Structure and bonding

Aluminium is face-centred cubic: each atom has twelve neighbours and gives three valence electrons to an almost free electron gas. The work function, the least energy that takes an electron from the Fermi level to rest outside, depends on how deep that level lies in the bulk and on the dipole layer where electrons spill past the last plane of ions. The dipole differs from face to face, so a polycrystal shows an average.

What was measured

"Nanocluster ionization energies and work function of aluminum, and their temperature dependence" (2015, arXiv:1510.08928) reaches this average through free neutral clusters of 32 to 95 atoms. Ionization thresholds came from the square root of the ion yield, extended linearly to zero. Those for 40 atoms and more were fitted against inverse radius, and the intercept at infinite size was taken as the polycrystalline work function.

quantity, as the paper describes it                                                                       measured  unit  conditions  method                                                                                         source
work function: polycrystalline work function, cluster ionization energies extrapolated to the bulk limit  4.349     eV    65 K        laser photoionization of free clusters, Fowler threshold fit, extrapolation in inverse radius  this paper
work function: polycrystalline work function, cluster ionization energies extrapolated to the bulk limit  4.338     eV    230 K       laser photoionization of free clusters, Fowler threshold fit, extrapolation in inverse radius  this paper

The free beam keeps oxide away, but the absolute value leans on a long extrapolation, and the paper gives it no error bar. Thresholds oscillate about the line with the electronic shells, and the authors note that their threshold law has no rigorous basis for discrete levels. Their fitted slope coefficient is 0.34, against a semiclassical 3/8. Holding it at 3/8 through the middle of the same clusters would lower the intercept by roughly 0.08 eV, close to the room-temperature literature value of 4.28 eV that the paper cites. The authors call the agreement with that value very good; for a comparison within a tenth of an eV, the gap of 0.06 to 0.07 eV matters. The drop of 10.6 meV between the two temperatures is probably firmer, since errors of the threshold law and of the extrapolation should largely cancel between two lines of nearly equal slope.

Plan of the calculation

The stand-in is the plain mean over clean (111), (100) and (110) faces, computed with VASP 6.6.1 on relaxed slabs of 6, 7 and 10 layers. PBE should give a sound lattice and a work function low by one or two tenths of an eV. PBEsol should tighten the lattice, and LDA should overbind and put the work function higher. All three are local or semilocal, so similar costs were expected. This is the PBEsol run for the relaxed (100) slab.

Input file:

    === INCAR ===
    ALGO = Normal
    DIPOL = 0.5 0.5 0.500
    EDIFF = 1E-6
    ENCUT = 520
    GGA = PS
    ICORELEVEL = 1
    IDIPOL = 3
    ISIF = 2
    ISMEAR = 1
    KPAR = 4
    LASPH = T
    LCHARG = F
    LDIPOL = T
    LREAL = F
    LVACPOTAV = T
    LVHAR = T
    LWAVE = F
    NBANDS = 20
    NELM = 80
    PREC = Accurate
    SIGMA = 0.1
    === KPOINTS ===
    k-points
    0
    Gamma
      14 14 1
    === POSCAR ===
    Al
    1.0
        2.8394891000      0.0000000000      0.0000000000
        0.0000000000      2.8394891000      0.0000000000
        0.0000000000      0.0000000000     27.0469320000
      Al
         7
    Direct
         0.5000000000000000    0.5000000000000000    0.2769089382035109
         0.0000000000000000    0.0000000000000000    0.3517483112569900
         0.5000000000000000    0.5000000000000000    0.4265727523326446
         0.0000000000000000    0.0000000000000000    0.5000000000000000
         0.5000000000000000    0.5000000000000000    0.5734272476673553
         0.0000000000000000    0.0000000000000000    0.6482516887430100
         0.5000000000000000    0.5000000000000000    0.7230910617964892
    === PAW datasets ===
    Al (PBE set)
    [the cell comes from an earlier relaxation]

Command:

    mpirun -np 4 vasp_std > vasp.out

Printed output ([...] marks what is left out):

    --- OSZICAR ---
    N       E                     dE             d eps       ncg     rms          rms(c)
    [...]
    DAV:  22    -0.275237739848E+02   -0.14263E-05   -0.89565E-08  1168   0.710E-04    0.106E-04
    DAV:  23    -0.275237741724E+02   -0.18763E-06   -0.84919E-09  1076   0.341E-04
       1 F= -.27523774E+02 E0= -.27523555E+02  d E =-.656835E-03
    --- OUTCAR ---
     Subroutine INISYM returns: Found 16 space group operations
     Found     36 irreducible k-points:
    [...]
      in kB      -11.3286556    -11.3286556     -0.9252504      0.0000000      0.0000000      0.0000000
      external PRESSURE =      -7.8608539 kB  Pullay stress =       0.0000000 kB
    [...]
     VOLUME and BASIS-vectors are now :
      energy-cutoff  :      520.00
      volume of cell :      218.07
          direct lattice vectors                 reciprocal lattice vectors
         2.839489100  0.000000000  0.000000000     0.352176031  0.000000000  0.000000000
         0.000000000  2.839489100  0.000000000     0.000000000  0.352176031  0.000000000
         0.000000000  0.000000000 27.046932000     0.000000000  0.000000000  0.036972770
    [...]
     POSITION                                       TOTAL-FORCE (eV/Angst)
          1.41974      1.41974      7.48954        -0.000000      0.000000      0.000123
          0.00000      0.00000      9.51371        -0.000000     -0.000000      0.016557
          1.41974      1.41974     11.53748        -0.000000     -0.000000     -0.002567
          0.00000      0.00000     13.52347        -0.000000      0.000000      0.000000
          1.41974      1.41974     15.50945         0.000000     -0.000000      0.002567
          0.00000      0.00000     17.53322         0.000000      0.000000     -0.016557
          1.41974      1.41974     19.55739        -0.000000      0.000000     -0.000123
    [...]
      FREE ENERGIE OF THE ION-ELECTRON SYSTEM (eV)
      free  energy   TOTEN  =       -27.5237741724 eV
      energy  without entropy=      -27.5231173377  energy(sigma->0) =      -27.52355523
    [...]
     Fermi energy:         2.1938262358
     dipolmoment           0.000000      0.000000     -0.000000 electrons x Angstroem
     vacuum level on the upper side and lower side of the slab         6.527         6.527
    [1s core levels in eV, from OUTCAR, in the order of POSCAR]
      -1504.035 -1503.927 -1503.866 -1503.820 -1503.866 -1503.927 -1504.035

The run used 63 s of wall time (3.7 min of CPU time) on 4 MPI ranks of Intel Xeon Platinum 8488C (Sapphire Rapids), shared host; peak memory 0.38 GiB.

LVHAR leaves exchange and correlation out of the written potential, so that it flattens in the vacuum, and LVACPOTAV prints its level there. The output gives 6.527 eV on both sides of the slab and a Fermi energy of 2.194 eV; their difference, about 4.3 eV, is the work function of this face. The last electronic step changed the energy by less than EDIFF, and the total energy moves by only 0.2 meV when the smearing is extrapolated away.

Result

quantity                                unit  measured  PBE: value, miss      PBEsol: value, miss   LDA: value, miss
Work function (face mean), 65 K         eV    4.349     4.11, −0.24 (−5.5 %)  4.17, −0.18 (−4.0 %)  4.28, −0.065 (−1.5 %)
Work function (face mean), 230 K        eV    4.338     4.11, −0.23 (−5.3 %)  4.17, −0.16 (−3.8 %)  4.28, −0.054 (−1.2 %)
CPU time of the runs behind the values  min             61 (mixed)            51 (mixed)            51 (mixed)

Each level took about an hour of CPU time for all three faces, slab relaxations included; the processors were mixed, so no order of cost follows. Both rows use the same static numbers, which contain no thermal shift, so the second row is not an independent test.

Every level lies low. LDA coincides with the cited 4.28 eV, while PBEsol lies 0.11 eV below LDA and PBE 0.17 eV below it.

Why it misses

Temperature has the wrong sign. Warming lowers the work function, which the paper ascribes to thermal expansion, and a model it cites predicts 10.5 meV for the same interval. A static calculation should therefore lie slightly above the measurement. The paper gives the cluster tube a range up to 215 K yet lists 230 K, but those 15 K are worth only about 1 meV.

The cell probably flatters LDA. Its volume is 15.81 Å³ an atom, 5 % below the 16.60 Å³ of the database cell it started from, and all three LDA slabs inherit this. The database cell matches the usual room-temperature lattice constant, 4.05 Å as recalled, so roughly one of those five per cent is thermal. If the measured thermal drop comes wholly from expansion, recalled as a little under one per cent in volume over the same interval, the rest raises the LDA value by roughly 0.05 eV. The same effect is smaller for PBEsol (16.19 Å³) and negligible for PBE (16.48 Å³). LDA slabs cut from the 16.60 Å³ cell would test this.

The slabs are thin. In the middle of the (100) slab the planes are 1.995, 1.986 and 1.970 Å apart at PBE, PBEsol and LDA, against 2.020, 2.008 and 1.992 Å in the bulk. Thinner PBE slabs of 3, 3 and 4 layers were also run: they give 3.86, 4.36 and 4.22 eV for (111), (100) and (110), against 4.01, 4.21 and 4.11 eV for the slabs used here. Single faces thus move by 0.11 to 0.15 eV, in either direction, but the three-face mean by only about 0.04 eV. Part of the remaining error should be common to the three levels, but perhaps not all: the middle spacing of the (110) slab is below the bulk value at PBE (1.415 against 1.428 Å) and above it at PBEsol (1.446 against 1.420 Å) and LDA. The k meshes differ as well, 13×13 for (100) and 13×10 for (110) at PBE against 14×14 and 14×10 at the other two levels, so the mesh may be behind this contrast. Thicker slabs on one common, denser mesh would show the size of both effects.

The average is also uncertain. At PBEsol the (100) face lies 0.16 eV above the three-face mean, as much as that level's whole miss at 230 K, and the proper weights for the extrapolated clusters are unknown. The likelier correction points the other way. The (111) face has the lowest surface energy at every level (0.81 J/m² at PBE, against 0.96 and 1.00 J/m² for (100) and (110)), so it should cover more of a particle than the others, and it also has the lowest work function: 4.01, 4.06 and 4.17 eV at PBE, PBEsol and LDA. Weighting towards it would widen every miss, LDA's included, by up to 0.10 to 0.12 eV. PBE's larger deficit fits its expected low bias, but these numbers cannot separate that bias from the slab and the average.

What carries over

For other close-packed simple metals, such as magnesium, the reading carries over: vacuum level minus Fermi level, face by face, on relaxed slabs. So does the need to ask which faces the sample averages. LDA's near hit does not carry over, because it probably owes part of its closeness to a compressed cell. Nor do the sizes of these misses extend to transition metals, where d electrons enter both the bulk level and the surface dipole.
